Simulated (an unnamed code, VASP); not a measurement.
# Cross-check of GaP between VASP and the unnamed code, part 2 of 2

Aim: how closely do two programs agree when they are given the same cell, functional and k mesh? The cell is taken from a series of VASP runs on this material, whose earlier steps may have relaxed, scaled or displaced it; both programs get it as it stands.

VASP 6.6.1 and the unnamed code.

So far. Step 4 (Comparison): The walks stopped with 0.05 GPa left in the unnamed code and -0.01 GPa in VASP; each walk ends within a tolerance, so the volume difference is uncertain by about these residues over the bulk modulus, most in soft cells.

## 5. The unnamed code: zone-centre phonons, PBEsol with D3(BJ)

Level of this step: the unnamed code beside VASP: Kohn-Sham DFT, plane waves, PBEsol with D3(BJ) (unnamed code).

Second derivatives magnify differences that forces hide, and they need a tight electronic threshold.

The cell is taken from a series of VASP runs on this material, whose earlier steps may have relaxed, scaled or displaced it; both programs get it as it stands.

Input file input.yaml:

```yaml
crystal:
  lattice:
    - [0.0, 2.6938462432, 2.6938462432]
    - [2.6938462432, 0.0, 2.6938462432]
    - [2.6938462432, 2.6938462432, 0.0]
  atoms:
    - { symbol: Ga, position: [0.0, 0.0, 0.0] }
    - { symbol: P, position: [0.75, 0.75, 0.75] }
hamiltonian:
  xc: pbesol
  pseudopotentials: { kind: paw }
  dispersion: d3bj
kpoints:
  mp_grid: { grid: [10, 10, 10] }
scf:
  occupations: { method: gaussian, width: 0.03 }
phonons:
  method: dfpt
  qpoints: [[0, 0, 0]]
```

The run is started by

```sh
$ dft run input.yaml --threads 4 --pin off --max-ram 9216MiB --backend cpu --events-out ev --progress --plain --runs-dir out
```

Numbers of over 12 decimals in the logs are rounded to 6 here.

What it wrote:

```text
zone centre: on kpoints.mp_grid the ground state, and the responses unless they are solved on pairs of k-points, stand on 102 of the mesh's 1000 k-points, reduced under 8 symmetry operations, with k and −k counted as one. Each operation leaves every solved displacement unchanged or reverses it
[...]
Crystal: 2 atoms, lattice volume = 39.097 Å³
[...]
ASR residual per site (eV/Å²): 6.43e-6 5.05e-5
  Γ frequencies (cm⁻¹): 0.00 0.00 0.00 369.49 369.49 369.49
  non-analytic LO–TO correction: not included (Born effective charges unavailable; polar crystals: no LO–TO splitting at Γ)
--- Phonons (arbitrary-q DFPT): 1 explicit q-point ---
  q = [0, 0, 0] (of the zone-centre solve; hermiticity 6.22e-7, symmetrization 4.35e-14): 0.00 0.00 0.00 369.49 369.49 369.49
  sum rule: each row above includes the acoustic sum rule's correction from the zone centre's row sums; it moved no ω² by more than (0.67 cm⁻¹)²
[key lines of the parts left out:]
SCF converged after 8 iterations
Free energy (F): -4484.630840 eV
Fermi energy:    8.151437 eV
```

Elapsed: 5 s, on 4 threads of Arm Neoverse V1, shared host; peak memory 0.47 GiB.

## 6. VASP: zone-centre phonons, PBEsol with D3(BJ)

The same cell, functional, mesh and smearing now go to VASP, with its own data sets and cutoff.

Input file INCAR:

```
SYSTEM = GaP
PREC = Accurate
ENCUT = 450
EDIFF = 1E-08
NELM = 100
ISMEAR = 0
SIGMA = 0.03
LREAL = .FALSE.
ALGO = Normal
GGA = PS
IVDW = 12
NBANDS = 15
LORBIT = 11
LWAVE = .FALSE.
LCHARG = .FALSE.
KPAR = 4
IBRION = 6
NFREE = 2
POTIM = 0.015
NSW = 1
ISIF = 2
```

Input file POSCAR:

```
GaP
1.0
    0.0000000000      2.6938462432      2.6938462432
    2.6938462432      0.0000000000      2.6938462432
    2.6938462432      2.6938462432      0.0000000000
Ga P
1 1
Direct
    0.0000000000      0.0000000000      0.0000000000
    0.7500000000      0.7500000000      0.7500000000
```

Input file KPOINTS:

```
Automatic mesh
0
Gamma
10 10 10
0 0 0
```

Potentials, in the order of the species: Ga_d and P (PBE family, release 64).

The run is started by

```sh
$ mpirun -np 4 vasp_std
```

What it wrote:

```text
[banner, memory and clock lines left out]
running    4 mpi-ranks, on    1 nodes
[...]
[... a notice as in an earlier step ...]

 LDA part: xc-table for (Slater+PW92), standard interpolation
 POSCAR, INCAR and KPOINTS ok, starting setup
[...]
entering main loop
       N       E                     dE             d eps       ncg     rms          rms(c)
DAV:   1     0.768243103799E+02    0.76824E+02   -0.84535E+03  1457   0.159E+03
DAV:   2    -0.427031043912E+01   -0.81095E+02   -0.77239E+02  1578   0.305E+02
DAV:   3    -0.101208878434E+02   -0.58506E+01   -0.58279E+01  1795   0.670E+01
DAV:   4    -0.102112549113E+02   -0.90367E-01   -0.90328E-01  1774   0.898E+00
[...]
DAV:  14    -0.991525384948E+01    0.15572E-07   -0.50173E-09  1384   0.870E-04    0.784E-04
DAV:  15    -0.991525383761E+01    0.11868E-07   -0.19256E-09  1027   0.329E-04    0.223E-05
DAV:  16    -0.991525383710E+01    0.51023E-09   -0.35607E-10   908   0.251E-04
   1 F= -.10497584E+02 E0= -.10497584E+02  d E =-.107543E-24
[... from here on, the cycles between the ionic steps are left out ...]
   2 F= -.10496387E+02 E0= -.10496387E+02  d E =-.153225E-18
   3 F= -.10496387E+02 E0= -.10496387E+02  d E =-.155071E-18
   4 F= -.10496389E+02 E0= -.10496389E+02  d E =-.155445E-18
   5 F= -.10496388E+02 E0= -.10496388E+02  d E =-.155371E-18
 Finite differences progress:
  Degree of freedom:   2/  2
  Displacement:        2/  2
  Total:               4/  4
```

Parts of OUTCAR (step 6):

```text
 Edisp (eV)   -0.58233

 Edisp (eV)   -0.58233

  Total       0.00069     0.00360     0.00360     0.00000    -0.13029     0.00000
  in kB       0.02821     0.14745     0.14745     0.00000    -5.33924     0.00000
  external pressure =        0.11 kB  Pullay stress =        0.00 kB

 POSITION                                       TOTAL-FORCE (eV/Angst)
 -----------------------------------------------------------------------------------
      0.00000      0.00000      0.00000        -0.159505      0.000000      0.000000
      4.02577      4.04077      4.04077         0.159505     -0.000000     -0.000000
 -----------------------------------------------------------------------------------
    total drift:                               -0.000081     -0.000001     -0.000001

  FREE ENERGIE OF THE ION-ELECTRON SYSTEM (eV)
  ---------------------------------------------------
  free  energy   TOTEN  =       -10.4963883142 eV

  energy  without entropy=      -10.4963883142  energy(sigma->0) =      -10.49638831

[... 2 parts as in an earlier step ...]

[... 1 further part left out ...]
[key lines of the parts left out:]
E-fermi :   5.1453
```

The last energy, forces, stress and levels in OUTCAR belong to the last displaced cell, not to the cell of POSCAR.

## 7. Differences

What differs besides the data sets and the points named for the pairs above, as far as they apply: the unnamed code takes the dispersion share of the force constants at frozen C6 weights, VASP differentiates the full forces; VASP uses finite displacements, the unnamed code perturbation theory. Total energies have different zeros and are not compared.

The two programs side by side:

```csv
quantity,unnamed code,VASP,difference
optical mode 1 to 3 (cm⁻¹),369.5,367.2,+0.62 %
```

Modes are paired by rising frequency and degeneracy, not by their patterns, so a pair may still set unlike modes beside each other.

## 8. Outcome

```
difference in volume (relaxation of cell and atoms, PBEsol with D3(BJ))                                                          : 0.14 %
r.m.s. difference of the optical zone-centre modes, each program's sorted by frequency (zone-centre phonons, PBEsol with D3(BJ)) : 2.3 cm⁻¹
difference in optical mode 1 to 3 (zone-centre phonons, PBEsol with D3(BJ))                                                      : +0.6 %
```

In words: The difference in volume is 0.14 % (relaxation of cell and atoms, PBEsol with D3(BJ)), within the 1.2 % picked in this series as the mark of a large difference, as far as the stopping tolerances let one tell. Among the rows given in per cent, the largest difference of the zone-centre phonons, PBEsol with D3(BJ) pair is in optical mode 1 to 3, +0.6 %. Such differences can come from data sets, numerical settings and the points named under the comparisons, not from the functional's error against experiment.

[Lines on the potential files, build, host, timing and source positions are cut from VASP's logs without a mark.]

[Logs are printed without paths, hosts, clocks, repeated set-up lines and the standing remarks that a program may print on its own settings, such as how far it seeks lower states.]

[Hosts, paths, dates, database ids (printed as entryN), source tags and the programs' standing remarks are cut or masked in the printed files.]
